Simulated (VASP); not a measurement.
# ZrSnTe (P4/nmm) in VASP: a series of runs

Runs on ZrSnTe. Level: PBEsol. Tasks: relaxation of shape and atoms at fixed volume, relaxation of cell and atoms.

All numbers are computed with VASP 6.6.1; they aren't measurements. Logs are shortened: lines on timing, memory, paths and dates and some standing lists are left out, and cuts for length are marked.

**1. The cell of the first run**

It takes space group P4/nmm (No. 129, tetragonal). The conventional cell has a = 3.959 Å, b = 3.959 Å, c = 8.507 Å, α = 90.00°, β = 90.00°, γ = 90.00°. Zr (site symmetry 4mm) has 5 Te at 2.97 to 3.00 Å and 4 Sn at 3.00 Å and 4 Zr at 3.96 Å within 4.0 Å. Within 4.0 Å of Sn (site symmetry -4m2) lie 8 Sn at 2.80 to 3.96 Å and 4 Zr at 3.00 Å and 4 Te at 3.80 Å. Te (site symmetry 4mm) has 5 Zr at 2.97 to 3.00 Å and 8 Te at 3.45 to 3.96 Å and 4 Sn at 3.80 Å within 4.0 Å.

**2. Relaxation of shape and atoms at fixed volume, PBEsol (22.23 Å³/atom)**

INCAR reads:

```
  ALGO = Fast
  EDIFF = 1E-6
  EDIFFG = -0.01
  ENCUT = 600
  GGA = PS
  IBRION = 2
  ISIF = 4
  ISMEAR = 0
  LASPH = T
  LCHARG = F
  LREAL = F
  LWAVE = F
  NELM = 80
  NSW = 50
  PREC = Accurate
  SIGMA = 0.1
```

KPOINTS reads:

```
k-points
0
Gamma
  10 10 4
```

POSCAR reads:

```
ZrSnTe
1.0
    3.9592749322      0.0000000000      0.0000000000
    0.0000000000      3.9592749322      0.0000000000
    0.0000000000      0.0000000000      8.5072015989
Zr Sn Te
2 2 2
Direct
    0.5000000000      0.0000000000      0.2649472729
    0.0000000000      0.5000000000      0.7350527271
    0.0000000000      0.0000000000      0.0000000000
    0.5000000000      0.5000000000      0.0000000000
    0.5000000000      0.0000000000      0.6180593968
    0.0000000000      0.5000000000      0.3819406032
```

Potentials or basis: VASP PAW PBE potentials, release 64 (Zr_sv, Sn_d, Te).

On the command line:

```console
$ cat potpaw_PBE.64/Zr_sv/POTCAR potpaw_PBE.64/Sn_d/POTCAR potpaw_PBE.64/Te/POTCAR > POTCAR
$ mpirun -np 1 vasp_std > vasp.out
```

OUTCAR:

```text
EDIFF = 1E-6
   EDIFFG = -0.01
   ENCUT = 600
   GGA = PS
   IBRION = 2
   ISIF = 4
   ISMEAR = 0
   LASPH = T
   LREAL = F
   NELM = 80
   NSW = 50
   PREC = Accurate

 ion  position               nearest neighbor table
   1  0.500  0.000  0.265-   6 2.97   6 2.97   6 2.97   6 2.97   4 3.00   3 3.00   3 3.00   4 3.00
                             5 3.00
   2  0.000  0.500  0.735-   5 2.97   5 2.97   5 2.97   5 2.97   4 3.00   4 3.00   3 3.00   3 3.00
                             6 3.00
   3  0.000  0.000  0.000-   4 2.80   4 2.80   4 2.80   4 2.80   2 3.00   1 3.00   1 3.00   2 3.00

   4  0.500  0.500  0.000-   3 2.80   3 2.80   3 2.80   3 2.80   2 3.00   2 3.00   1 3.00   1 3.00

   5  0.500  0.000  0.618-   2 2.97   2 2.97   2 2.97   2 2.97   1 3.00   6 3.45   6 3.45   6 3.45
                             6 3.45
   6  0.000  0.500  0.382-   1 2.97   1 2.97   1 2.97   1 2.97   2 3.00   5 3.45   5 3.45   5 3.45
                             5 3.45

  LATTYP: Found a simple tetragonal cell.
 ALAT       =     3.9592749322
 C/A-ratio  =     2.1486766503

  Lattice vectors:

 A1 = (   3.9592749322,   0.0000000000,   0.0000000000)
 A2 = (   0.0000000000,   3.9592749322,   0.0000000000)
 A3 = (   0.0000000000,   0.0000000000,   8.5072015989)

Analysis of symmetry for initial positions (statically):
=====================================================================
 Subroutine PRICEL returns:
 Original cell was already a primitive cell.

 Routine SETGRP: Setting up the symmetry group for a
 simple tetragonal supercell.

 Subroutine GETGRP returns: Found 16 space group operations
 (whereof  8 operations were pure point group operations)
 out of a pool of 16 trial point group operations.

The static configuration has the point symmetry D_2d.
 The point group associated with its full space group is D_4h.

Analysis of symmetry for dynamics (positions and initial velocities):
=====================================================================
 Subroutine PRICEL returns:
 Original cell was already a primitive cell.

 Routine SETGRP: Setting up the symmetry group for a
 simple tetragonal supercell.

 Subroutine GETGRP returns: Found 16 space group operations
 (whereof  8 operations were pure point group operations)
 out of a pool of 16 trial point group operations.

The dynamic configuration has the point symmetry D_2d.
 The point group associated with its full space group is D_4h.

 Subroutine INISYM returns: Found 16 space group operations
 (whereof  8 operations are pure point group operations),
 and found     1 'primitive' translations

----------------------------------------------------------------------------------------

                                     Primitive cell

  volume of cell :     133.3577

  direct lattice vectors                    reciprocal lattice vectors
     3.959274932  0.000000000  0.000000000     0.252571498  0.000000000  0.000000000
     0.000000000  3.959274932  0.000000000     0.000000000  0.252571498  0.000000000
     0.000000000  0.000000000  8.507201599     0.000000000  0.000000000  0.117547467

  length of vectors
     3.959274932  3.959274932  8.507201599     0.252571498  0.252571498  0.117547467

  position of ions in fractional coordinates (direct lattice)
     0.500000000  0.000000000  0.264947273
     0.000000000  0.500000000  0.735052727
     0.000000000  0.000000000  0.000000000
     0.500000000  0.500000000  0.000000000
     0.500000000  0.000000000  0.618059397
     0.000000000  0.500000000  0.381940603

  ion indices of the primitive-cell ions
   primitive index   ion index
                 1           1
                 2           2
                 3           3
                 4           4
                 5           5
                 6           6

----------------------------------------------------------------------------------------

 KPOINTS: k-points

Automatic generation of k-mesh.
 Grid dimensions read from file:
 generate k-points for:   10   10    4

 Generating k-lattice:

  Cartesian coordinates                     Fractional coordinates (reciprocal lattice)
     0.025257150  0.000000000  0.000000000     0.100000000  0.000000000  0.000000000
     0.000000000  0.025257150  0.000000000     0.000000000  0.100000000  0.000000000
     0.000000000  0.000000000  0.029386867     0.000000000  0.000000000  0.250000000

  Length of vectors
     0.025257150  0.025257150  0.029386867

  Shift w.r.t. Gamma in fractional coordinates (k-lattice)
     0.000000000  0.000000000  0.000000000

 Subroutine IBZKPT returns following result:
 ===========================================

 Found     63 irreducible k-points:

 Following reciprocal coordinates:
            Coordinates               Weight
  0.000000  0.000000  0.000000      1.000000
  0.100000  0.000000  0.000000      4.000000
  0.200000  0.000000  0.000000      4.000000
  0.300000  0.000000  0.000000      4.000000
  0.400000  0.000000  0.000000      4.000000
  0.500000  0.000000  0.000000      2.000000
[... 16 lines left out ...]
  0.100000  0.000000  0.250000      8.000000
  0.200000  0.000000  0.250000      8.000000
 [... further k-points ...]
   k-points           NKPTS =     63   k-points in BZ     NKDIM =     63   number of bands    NBANDS=     38
   number of dos      NEDOS =    301   number of ions     NIONS =      6
   total plane-waves  NPLWV =  71680
   dimension x,y,z NGX =    32 NGY =   32 NGZ =   70
   dimension x,y,z NGXF=    64 NGYF=   64 NGZF=  140
   ions per type =               2   2   2
   NGX,Y,Z   is equivalent  to a cutoff of  13.44, 13.44, 13.68 a.u.
   NGXF,Y,Z  is equivalent  to a cutoff of  26.87, 26.87, 27.36 a.u.
 SYSTEM =  unknown system
   PREC   = accura    normal or accurate (medium, high low for compatibility)
   ISTART =      0    job   : 0-new  1-cont  2-samecut
   ICHARG =      2    charge: 1-file 2-atom 10-const
   ISPIN  =      1    spin polarized calculation?
   LNONCOLLINEAR =      F non collinear calculations
   LSORBIT =      F    spin-orbit coupling
   LASPH  =      T    aspherical Exc in radial PAW
   ENCUT  =  600.0 eV  44.10 Ry    6.64 a.u.   7.91  7.91 16.99*2*pi/ulx,y,z
   NELM   =     80;   NELMIN=  2; NELMDL= -5     # of ELM steps
   EDIFF  = 0.1E-05   stopping-criterion for ELM
   LREAL  =      F    real-space projection
   EDIFFG = -.1E-01   stopping-criterion for IOM
   NSW    =     50    number of steps for IOM
   IBRION =      2    ionic relax: 0-MD 1-quasi-New 2-CG
   NFREE  =      1    steps in history (QN), initial steepest desc. (CG)
   ISIF   =      4    stress and relaxation
   ISYM   =      2    0-nonsym 1-usesym 2-fastsym
   POTIM  = 0.5000    time-step for ionic-motion
   TEBEG  =    0.0;   TEEND  =   0.0 temperature during run
   PSTRESS=    0.0 pullay stress
   NELECT =      64.0000    total number of electrons
   NUPDOWN=      -1.0000    fix difference up-down
   EMIN   =  10.00;   EMAX   =-10.00  energy-range for DOS
   EFERMI =   0.00;   METHOD = LEGACY
   ISMEAR =     0;   SIGMA  =   0.10  broadening in eV -4-tet -1-fermi 0-gaus
   EFERMI_NEDOS =   21; number of points for ismear=-14 and -15
   IALGO  =     68    algorithm
   IMIX   =      4    mixing-type and parameters
     AMIX     =   0.40;   BMIX     =  1.00
     AMIX_MAG =   1.60;   BMIX_MAG =  1.00
  volume/ion in A,a.u.               =      22.23       149.99
  Fermi-wavevector in a.u.,A,eV,Ry     =   1.281727  2.422112 22.351973  1.642824
  Thomas-Fermi vector in A             =   2.414080
   LORBIT       =      0    0 simple, 1 ext, 2 COOP (PROOUT), +10 PAW based schemes
   GGA     = PS    functional components
   LHFCALC =     F    Hartree Fock is set to
   AEXX    =    0.0000 exact exchange contribution
   IVDW    =     0    specifies the selected vdW correction
   LEPSILON=     F    determine dielectric tensor
   LRPA    =     F    only Hartree local field effects (RPA)
 conjugate gradient relaxation of ions
 non-spin polarized calculation
 RMM-DIIS sequential band-by-band and
 Gauss-broadening in eV      SIGMA  =   0.10
  energy-cutoff  :      600.00
  volume of cell :      133.36
 maximum number of plane-waves:      4476
 NGX is ok and might be reduce to    32
   NGX = 15   NGY = 15   NGZ = 33

--------------------------------------- Ionic step        1  -------------------------------------------

 number of electron      63.9999989 magnetization

 Free energy of the ion-electron system (eV)
  ---------------------------------------------------
  ext. energy  EPLUGINS =         0.00000000
  ---------------------------------------------------
  free energy    TOTEN  =       -38.12757646 eV

  energy without entropy =      -38.12221457  energy(sigma->0) =      -38.12489552

------------------------ aborting loop because EDIFF is reached ----------------------------------------

  FORCE on cell =-STRESS in cart. coord.  units (eV):
  Direction    XX          YY          ZZ          XY          YZ          ZX
  --------------------------------------------------------------------------------------
  -------------------------------------------------------------------------------------
  Total        5.6097733      5.6097733      5.6003583      0.0000000      0.0000000     -0.0000000
  in kB       67.3965782     67.3965782     67.2834657      0.0000000      0.0000000     -0.0000000
  external PRESSURE =      67.3588740 kB  Pullay stress =       0.0000000 kB
[... 105 lines left out ...]
  energy  without entropy=      -38.1223344265  energy(sigma->0) =      -38.12501804

--------------------------------------- Ionic step        4  -------------------------------------------

 number of electron      63.9999989 magnetization

 Free energy of the ion-electron system (eV)
  ---------------------------------------------------
  ext. energy  EPLUGINS =         0.00000000
  ---------------------------------------------------
  free energy    TOTEN  =       -38.12771839 eV

  energy without entropy =      -38.12235214  energy(sigma->0) =      -38.12503526

 E-fermi :  10.7536     XC(G=0): -11.3370

 val. band max:       10.7476431942   @ k =   0.4000   0.0000   0.2500
 cond. band min:      10.8230450316   @ k =   0.4000   0.0000   0.5000
 fundamental gap:      0.0754018375
 Fermi energy:        10.7535676025

 k-point     1 :       0.0000    0.0000    0.0000
  band No.  band energies     occupation
      1     -38.6897      2.00000
      2     -38.6890      2.00000
      3     -16.7998      2.00000
      4     -16.7998      2.00000
      5     -16.7996      2.00000
      6     -16.7996      2.00000
[... 973 lines left out ...]
     37      12.3655      0.00000
     38      12.9512      0.00000

 [... further k-points ...]

------------------------ aborting loop because EDIFF is reached ----------------------------------------

  FORCE on cell =-STRESS in cart. coord.  units (eV):
  Direction    XX          YY          ZZ          XY          YZ          ZX
  --------------------------------------------------------------------------------------
  -------------------------------------------------------------------------------------
  Total        5.6135767      5.6135767      5.6457439      0.0000000      0.0000000     -0.0000000
  in kB       67.4422726     67.4422726     67.8287335      0.0000000      0.0000000     -0.0000000
  external PRESSURE =      67.5710929 kB  Pullay stress =       0.0000000 kB
[... 21 lines left out ...]
  FREE ENERGIE OF THE ION-ELECTRON SYSTEM (eV)
  ---------------------------------------------------
  free  energy   TOTEN  =       -38.1277183880 eV

  energy  without entropy=      -38.1223521356  energy(sigma->0) =      -38.12503526

 reached required accuracy - stopping structural energy minimisation
```

It took 64 min on 1 thread of Intel Xeon 8259CL, shared host; peak memory 0.53 GiB.

What came out:

| Quantity | Value |
| --- | --- |
| Free energy | -38.1277 eV |
| Energy gained by relaxing | 0.0 meV/atom |
| Ionic steps | 4 |
| Pressure after relaxing | 6.8 GPa |
| Largest force after relaxing | 0.007 eV/Å |
| Band gap on the k mesh | zero (bands 32 and 33 overlap by 0.18 eV) |

Forces on the atoms (eV/Å):
```
Zr   0.000  0.000  0.007
Zr   0.000  0.000 -0.007
Sn   0.000  0.000  0.000
Sn   0.000  0.000  0.000
Te   0.000  0.000 -0.001
Te   0.000  0.000  0.001
```

The path:
```csv
step,energy change (eV),largest force (eV/Å),pressure (GPa),volume (Å³)
1,0.0000,0.0268,6.74,133.36
2,-0.0001,0.0165,6.77,133.36
3,-0.0001,0.0134,6.76,133.36
4,-0.0001,0.0074,6.76,133.36
```

Final structure:
```
CELL_PARAMETERS angstrom
3.95945 0.00000 0.00000
0.00000 3.95945 0.00000
0.00000 0.00000 8.50645
ATOMIC_POSITIONS crystal
Zr 0.50000 0.00000 0.26514
Zr 0.00000 0.50000 0.73486
Sn 0.00000 0.00000 0.00000
Sn 0.50000 0.50000 0.00000
Te 0.50000 0.00000 0.61779
Te 0.00000 0.50000 0.38221
```

Caveat: the PAW data sets were made with another functional, which shifts forces and pressure a little; spin-orbit coupling is left out, which moves the levels of the heavy elements.

**3. Relaxation of cell and atoms, PBEsol**

This run uses another cell than the first one, of 23.64 Å³/atom.

INCAR reads:

```
PREC = Accurate
ENCUT = 600
EDIFF = 1E-6
ISMEAR = 0
SIGMA = 0.1
LREAL = F
LASPH = T
NELM = 80
ALGO = Fast
ISIF = 3
LWAVE = F
LCHARG = F
GGA = PS
IBRION = 2
NSW = 100
EDIFFG = -0.005
```

KPOINTS reads:

```
regular mesh
0
Gamma
  10 10 4
```

POSCAR reads:

```
ZrSnTe
1.0
    4.0418499073      0.0000000000      0.0000000000
    0.0000000000      4.0418499073      0.0000000000
    0.0000000000      0.0000000000      8.6842002078
Zr Sn Te
2 2 2
Direct
    0.5000000000      0.0000000000      0.2645754299
    0.0000000000      0.5000000000      0.7354245701
    0.0000000000      0.0000000000      0.0000000000
    0.5000000000      0.5000000000      0.0000000000
    0.5000000000      0.0000000000      0.6182875588
    0.0000000000      0.5000000000      0.3817124412
```

Potentials or basis: VASP PAW PBE potentials, release 64 (Zr_sv, Sn_d, Te).

On the command line:

```console
$ cat potpaw_PBE.64/Zr_sv/POTCAR potpaw_PBE.64/Sn_d/POTCAR potpaw_PBE.64/Te/POTCAR > POTCAR
$ mpirun -np 1 vasp_std > vasp.out
```

It took 74 min on 1 thread of Intel Xeon 8259CL, shared host; peak memory 0.56 GiB.

Results (log left out):

| Item | Value |
| --- | --- |
| Free energy | -38.3015 eV |
| Relaxed volume | 23.67 Å³/atom |
| Relaxed cell | a = 4.043 Å, b = 4.043 Å, c = 8.687 Å, α = 90.00°, β = 90.00°, γ = 90.00° |
| Space group after relaxing (to 0.1 Å) | P4/nmm (No. 129) |
| Energy gained by relaxing | 0.0 meV/atom |
| Ionic steps | 6 |
| Pressure after relaxing | 0.0 GPa |
| Largest force after relaxing | 0.005 eV/Å |
| Band gap on the k mesh | zero (bands 32 and 33 overlap by 0.16 eV) |

Forces on the atoms (eV/Å):
```
Zr   0.000  0.000  0.001
Zr   0.000  0.000 -0.001
Sn   0.000  0.000  0.000
Sn   0.000  0.000  0.000
Te   0.000  0.000 -0.005
Te   0.000  0.000  0.005
```

Final structure:
```
Zr Sn Te
1.0
     4.04346    0.00000    0.00000
     0.00000    4.04346    0.00000
     0.00000    0.00000    8.68685
Zr Sn Te
2 2 2
Direct
  0.50000 0.00000 0.26453
  0.00000 0.50000 0.73547
  0.00000 0.00000 0.00000
  0.50000 0.50000 0.00000
  0.50000 0.00000 0.61827
  0.00000 0.50000 0.38173
```

Levels at points of the mesh, in eV from the Fermi level:
| k point | band 29 | band 30 | band 31 | band 32 | band 33 | band 34 | band 35 | band 36 |
| --- | --- | --- | --- | --- | --- | --- | --- | --- |
| (0.00, 0.00, 0.00) | -1.96 | -1.13 | -1.13 | -0.47 | 0.05 | 0.10 | 0.60 | 0.68 |
| (0.50, 0.00, 0.00) | -1.55 | -1.55 | -0.65 | -0.65 | 0.65 | 0.65 | 1.47 | 1.47 |
| (0.50, 0.50, 0.00) | -3.19 | -3.19 | -2.04 | -2.04 | 1.83 | 1.83 | 1.84 | 1.84 |
| (0.00, 0.00, 0.50) | -2.36 | -2.17 | -1.10 | -1.10 | 0.49 | 0.51 | 0.60 | 0.68 |
| (0.50, 0.00, 0.50) | -1.45 | -1.45 | -0.34 | -0.34 | 0.90 | 0.90 | 1.41 | 1.41 |
| (0.50, 0.50, 0.50) | -3.01 | -3.01 | -2.20 | -2.20 | 1.24 | 1.25 | 1.84 | 1.85 |

Caveat: the PAW data sets were made with another functional, which shifts forces and pressure a little; spin-orbit coupling is left out, which moves the levels of the heavy elements.

The gap in the log of VASP goes by the Fermi energy; the results here count the filled bands.